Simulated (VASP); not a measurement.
# RbCl (Fm-3m) in VASP: single point with PBE

Aim: the single point of RbCl with PBE.

Everything below comes from runs of VASP 6.6.1. Logs are shortened: lines on timing, memory, paths and dates and some standing lists are left out, and cuts for length are marked.

### 1 The cell of the first run

It takes space group Fm-3m (No. 225, cubic). The conventional cell has a = 6.613 Å, b = 6.613 Å, c = 6.613 Å, α = 90.00°, β = 90.00°, γ = 90.00°. Within 4.3 Å of Rb (site symmetry m-3m) lie 6 Cl at 3.31 Å. Within 4.3 Å of Cl (site symmetry m-3m) lie 6 Rb at 3.31 Å.

### 2 Single point, PBE

Input file INCAR:

```
SYSTEM = RbCl
PREC = Accurate
ENCUT = 520
EDIFF = 1E-7
ISMEAR = 0
SIGMA = 0.01
LREAL = .FALSE.
LASPH = .TRUE.
NELM = 100
ALGO = Normal
ISIF = 2
LWAVE = .FALSE.
LCHARG = .FALSE.
GGA = PE
NBANDS = 15
```

Input file KPOINTS:

```
regular mesh
0
G
  6 6 6
  0 0 0
```

Input file POSCAR:

```
RbCl
1.0
    0.0000000000      3.3064179499      3.3064179499
    3.3064179499      0.0000000000      3.3064179499
    3.3064179499      3.3064179499      0.0000000000
Rb Cl
1 1
Direct
    0.0000000000      0.0000000000      0.0000000000
    0.5000000000      0.5000000000      0.5000000000
```

Potentials or basis: VASP PAW PBE potentials, release 64 (Rb_sv, Cl).

Started as:

```
$ cat potpaw_PBE.64/Rb_sv/POTCAR potpaw_PBE.64/Cl/POTCAR > POTCAR
$ mpirun -np 1 vasp_std > vasp.out
```

OUTCAR:

```text
SYSTEM = RbCl
   PREC = Accurate
   ENCUT = 520
   EDIFF = 1E-7
   ISMEAR = 0
   LREAL = .FALSE.
   LASPH = .TRUE.
   NELM = 100
   ISIF = 2
   GGA = PE

 ion  position               nearest neighbor table
   1  0.000  0.000  0.000-   2 3.31   2 3.31   2 3.31   2 3.31   2 3.31   2 3.31
   2  0.500  0.500  0.500-   1 3.31   1 3.31   1 3.31   1 3.31   1 3.31   1 3.31

  LATTYP: Found a face centered cubic cell.
 ALAT       =     6.6128358998

  Lattice vectors:

 A1 = (   0.0000000000,   3.3064179499,   3.3064179499)
 A2 = (   3.3064179499,   0.0000000000,   3.3064179499)
 A3 = (   3.3064179499,   3.3064179499,   0.0000000000)

Analysis of symmetry for initial positions (statically):
=====================================================================
 Subroutine PRICEL returns:
 Original cell was already a primitive cell.

 Routine SETGRP: Setting up the symmetry group for a
 face centered cubic supercell.

 Subroutine GETGRP returns: Found 48 space group operations
[... 9 lines left out ...]

 Routine SETGRP: Setting up the symmetry group for a
 face centered cubic supercell.

 Subroutine GETGRP returns: Found 48 space group operations
[... 11 lines left out ...]
                                     Primitive cell

  volume of cell :      72.2942

  direct lattice vectors                    reciprocal lattice vectors
     0.000000000  3.306417950  3.306417950    -0.151221052  0.151221052  0.151221052
     3.306417950  0.000000000  3.306417950     0.151221052 -0.151221052  0.151221052
     3.306417950  3.306417950  0.000000000     0.151221052  0.151221052 -0.151221052

  length of vectors
     4.675981108  4.675981108  4.675981108     0.261922545  0.261922545  0.261922545

  position of ions in fractional coordinates (direct lattice)
     0.000000000  0.000000000  0.000000000
     0.500000000  0.500000000  0.500000000

  ion indices of the primitive-cell ions
   primitive index   ion index
                 1           1
                 2           2

----------------------------------------------------------------------------------------

 KPOINTS: regular mesh

Automatic generation of k-mesh.
 Grid dimensions read from file:
 generate k-points for:    6    6    6

 Generating k-lattice:

  Cartesian coordinates                     Fractional coordinates (reciprocal lattice)
    -0.025203509  0.025203509  0.025203509     0.166666667  0.000000000  0.000000000
     0.025203509 -0.025203509  0.025203509     0.000000000  0.166666667  0.000000000
     0.025203509  0.025203509 -0.025203509     0.000000000  0.000000000  0.166666667

  Length of vectors
     0.043653757  0.043653757  0.043653757

  Shift w.r.t. Gamma in fractional coordinates (k-lattice)
     0.000000000  0.000000000  0.000000000

 Subroutine IBZKPT returns following result:
 ===========================================

 Found     16 irreducible k-points:

 Following reciprocal coordinates:
            Coordinates               Weight
  0.000000  0.000000  0.000000      1.000000
  0.166667  0.000000  0.000000      8.000000
  0.333333  0.000000  0.000000      8.000000
  0.500000  0.000000  0.000000      4.000000
  0.166667  0.166667  0.000000      6.000000
  0.333333  0.166667  0.000000     24.000000
[... 8 lines left out ...]
 -0.333333  0.333333  0.166667     24.000000
 -0.333333  0.500000  0.166667     12.000000
   k-points           NKPTS =     16   k-points in BZ     NKDIM =     16   number of bands    NBANDS=     15
   number of dos      NEDOS =    301   number of ions     NIONS =      2
   total plane-waves  NPLWV =  46656
   dimension x,y,z NGX =    36 NGY =   36 NGZ =   36
   dimension x,y,z NGXF=    72 NGYF=   72 NGZF=   72
   ions per type =               1   1
   NGX,Y,Z   is equivalent  to a cutoff of  12.80, 12.80, 12.80 a.u.
   NGXF,Y,Z  is equivalent  to a cutoff of  25.60, 25.60, 25.60 a.u.
 SYSTEM =  RbCl
   PREC   = accura    normal or accurate (medium, high low for compatibility)
   ISTART =      0    job   : 0-new  1-cont  2-samecut
   ICHARG =      2    charge: 1-file 2-atom 10-const
   ISPIN  =      1    spin polarized calculation?
   LNONCOLLINEAR =      F non collinear calculations
   LSORBIT =      F    spin-orbit coupling
   LASPH  =      T    aspherical Exc in radial PAW
   ENCUT  =  520.0 eV  38.22 Ry    6.18 a.u.   8.69  8.69  8.69*2*pi/ulx,y,z
   NELM   =    100;   NELMIN=  2; NELMDL= -5     # of ELM steps
   EDIFF  = 0.1E-06   stopping-criterion for ELM
   LREAL  =      F    real-space projection
   EDIFFG = 0.1E-05   stopping-criterion for IOM
   NSW    =      0    number of steps for IOM
   IBRION =     -1    ionic relax: 0-MD 1-quasi-New 2-CG
   NFREE  =      0    steps in history (QN), initial steepest desc. (CG)
   ISIF   =      2    stress and relaxation
   ISYM   =      2    0-nonsym 1-usesym 2-fastsym
   POTIM  = 0.5000    time-step for ionic-motion
   TEBEG  =    0.0;   TEEND  =   0.0 temperature during run
   PSTRESS=    0.0 pullay stress
   NELECT =      16.0000    total number of electrons
   NUPDOWN=      -1.0000    fix difference up-down
   EMIN   =  10.00;   EMAX   =-10.00  energy-range for DOS
   EFERMI =   0.00;   METHOD = LEGACY
   ISMEAR =     0;   SIGMA  =   0.01  broadening in eV -4-tet -1-fermi 0-gaus
   EFERMI_NEDOS =   21; number of points for ismear=-14 and -15
   IALGO  =     38    algorithm
   IMIX   =      4    mixing-type and parameters
     AMIX     =   0.40;   BMIX     =  1.00
     AMIX_MAG =   1.60;   BMIX_MAG =  1.00
  volume/ion in A,a.u.               =      36.15       243.93
  Fermi-wavevector in a.u.,A,eV,Ry     =   0.990255  1.871311 13.341943  0.980605
  Thomas-Fermi vector in A             =   2.121912
   LORBIT       =      0    0 simple, 1 ext, 2 COOP (PROOUT), +10 PAW based schemes
   GGA     = PE    functional components
   LHFCALC =     F    Hartree Fock is set to
   AEXX    =    0.0000 exact exchange contribution
   IVDW    =     0    specifies the selected vdW correction
   LEPSILON=     F    determine dielectric tensor
   LRPA    =     F    only Hartree local field effects (RPA)
 non-spin polarized calculation
 Gauss-broadening in eV      SIGMA  =   0.01
  energy-cutoff  :      520.00
  volume of cell :       72.29
 maximum number of plane-waves:      1964
   NGX = 17   NGY = 17   NGZ = 17

 number of electron      16.0000002 magnetization

 Free energy of the ion-electron system (eV)
  ---------------------------------------------------
  ext. energy  EPLUGINS =         0.00000000
  ---------------------------------------------------
  free energy    TOTEN  =        -6.67012594 eV

  energy without entropy =       -6.67012594  energy(sigma->0) =       -6.67012594

 E-fermi :  -1.8425     XC(G=0):  -7.2943

 val. band max:       -1.9311982808   @ k =   0.0000   0.0000   0.0000
 cond. band min:       3.0209431156   @ k =   0.0000   0.0000   0.0000
 fundamental gap:      4.9521413964
 Fermi energy:        -1.8424508342

 k-point     1 :       0.0000    0.0000    0.0000
  band No.  band energies     occupation
      1     -25.8879      2.00000
      2     -13.9164      2.00000
      3      -9.9368      2.00000
      4      -9.9368      2.00000
      5      -9.9368      2.00000
      6      -1.9312      2.00000
      7      -1.9312      2.00000
      8      -1.9312      2.00000
      9       3.0209      0.00000
     10       6.0528      0.00000
     11       6.0528      0.00000
     12       6.0528      0.00000
     13       7.0269      0.00000
     14       7.0269      0.00000
     15      10.1315      0.00000

 k-point     2 :       0.1667    0.0000    0.0000
  band No.  band energies     occupation
      1     -25.8842      2.00000
      2     -13.9310      2.00000
      3      -9.9398      2.00000
      4      -9.9398      2.00000
      5      -9.9309      2.00000
      6      -2.1807      2.00000
      7      -2.0173      2.00000
      8      -2.0173      2.00000
      9       3.6322      0.00000
     10       5.8802      0.00000
     11       6.3925      0.00000
     12       6.3925      0.00000
     13       7.4239      0.00000
     14       7.4239      0.00000
     15      11.1746      0.00000

 k-point     3 :       0.3333    0.0000    0.0000
  band No.  band energies     occupation
      1     -25.8768      2.00000
      2     -13.9599      2.00000
      3      -9.9459      2.00000
      4      -9.9459      2.00000
      5      -9.9194      2.00000
      6      -2.5937      2.00000
      7      -2.1802      2.00000
      8      -2.1802      2.00000
      9       4.9578      0.00000
     10       5.8597      0.00000
     11       7.3279      0.00000
     12       7.3279      0.00000
     13       8.4326      0.00000
     14       8.4326      0.00000
     15      10.8190      0.00000

 k-point     4 :       0.5000    0.0000    0.0000
  band No.  band energies     occupation
      1     -25.8731      2.00000
      2     -13.9742      2.00000
      3      -9.9488      2.00000
      4      -9.9488      2.00000
      5      -9.9139      2.00000
      6      -2.7720      2.00000
      7      -2.2575      2.00000
      8      -2.2575      2.00000
      9       5.7701      0.00000
     10       5.9901      0.00000
     11       8.1676      0.00000
     12       8.1676      0.00000
     13       9.3832      0.00000
     14       9.3832      0.00000
     15       9.9873      0.00000
[... 163 lines left out ...]
 k-point    14 :       0.5000    0.3333    0.1667
  band No.  band energies     occupation
      1     -25.8722      2.00000
      2     -13.9256      2.00000
      3     -10.0421      2.00000
      4     -10.0187      2.00000
      5      -9.9424      2.00000
      6      -2.4909      2.00000
      7      -2.2057      2.00000
      8      -2.0890      2.00000
      9       5.2227      0.00000
     10       5.5369      0.00000
     11       7.6574      0.00000
     12       8.2778      0.00000
     13       8.5236      0.00000
     14       8.8020      0.00000
     15       9.6969      0.00000

 k-point    15 :      -0.3333    0.3333    0.1667
  band No.  band energies     occupation
      1     -25.8698      2.00000
      2     -13.9194      2.00000
      3     -10.0682      2.00000
      4     -10.0617      2.00000
      5      -9.9287      2.00000
      6      -2.4605      2.00000
      7      -2.1956      2.00000
      8      -2.1917      2.00000
      9       5.7456      0.00000
     10       5.8087      0.00000
     11       7.5492      0.00000
     12       7.6240      0.00000
     13       9.0161      0.00000
     14       9.6002      0.00000
     15      10.0291      0.00000

 k-point    16 :      -0.3333    0.5000    0.1667
  band No.  band energies     occupation
      1     -25.8688      2.00000
      2     -13.8928      2.00000
      3     -10.1434      2.00000
      4     -10.0694      2.00000
      5      -9.9532      2.00000
      6      -2.2808      2.00000
      7      -2.2172      2.00000
      8      -2.1100      2.00000
      9       4.9702      0.00000
     10       6.5868      0.00000
     11       6.8073      0.00000
     12       7.8516      0.00000
     13       8.8650      0.00000
     14       9.7561      0.00000
     15      10.2511      0.00000

------------------------ aborting loop because EDIFF is reached ----------------------------------------

  FORCE on cell =-STRESS in cart. coord.  units (eV):
  Direction    XX          YY          ZZ          XY          YZ          ZX
  --------------------------------------------------------------------------------------
  -------------------------------------------------------------------------------------
  Total        0.2757321      0.2757321      0.2757321      0.0000000      0.0000000     -0.0000000
  in kB        6.1107515      6.1107515      6.1107515      0.0000000      0.0000000     -0.0000000
  external PRESSURE =       6.1107515 kB  Pullay stress =       0.0000000 kB

 VOLUME and BASIS-vectors are now :
 -----------------------------------------------------------------------------
  energy-cutoff  :      520.00
  volume of cell :       72.29
      direct lattice vectors                 reciprocal lattice vectors
     0.000000000  3.306417950  3.306417950    -0.151221052  0.151221052  0.151221052
     3.306417950  0.000000000  3.306417950     0.151221052 -0.151221052  0.151221052
     3.306417950  3.306417950  0.000000000     0.151221052  0.151221052 -0.151221052

 POSITION                                       TOTAL-FORCE (eV/Angst)
 -----------------------------------------------------------------------------------
      0.00000      0.00000      0.00000         0.000000     -0.000000     -0.000000
      3.30642      3.30642      3.30642         0.000000      0.000000      0.000000
 -----------------------------------------------------------------------------------
    total drift:                                0.000000      0.000000      0.000000

  FREE ENERGIE OF THE ION-ELECTRON SYSTEM (eV)
  ---------------------------------------------------
  free  energy   TOTEN  =        -6.6701259390 eV

  energy  without entropy=       -6.6701259390  energy(sigma->0) =       -6.67012594
```

It took 37 s on 1 thread of AMD EPYC 7R13, shared host; peak memory 0.17 GiB.

What came out:

| Quantity | Value |
| --- | --- |
| Free energy | -6.6701 eV |
| Pressure | 0.6 GPa |
| Band gap on the k mesh | 4.95 eV, direct |

Levels at points of the mesh, in eV from the valence-band top:
```
           k point  band 6  band 7  band 8  band 9  band 10  band 11
(0.00, 0.00, 0.00)    0.00    0.00    0.00    4.95     7.98     7.98
(0.50, 0.00, 0.00)   -0.84   -0.33   -0.33    7.70     7.92    10.10
(0.50, 0.50, 0.00)   -0.32   -0.10   -0.10    6.22     8.00     9.63
```

PBE gaps usually lie below the measured ones, often by a third to a half.
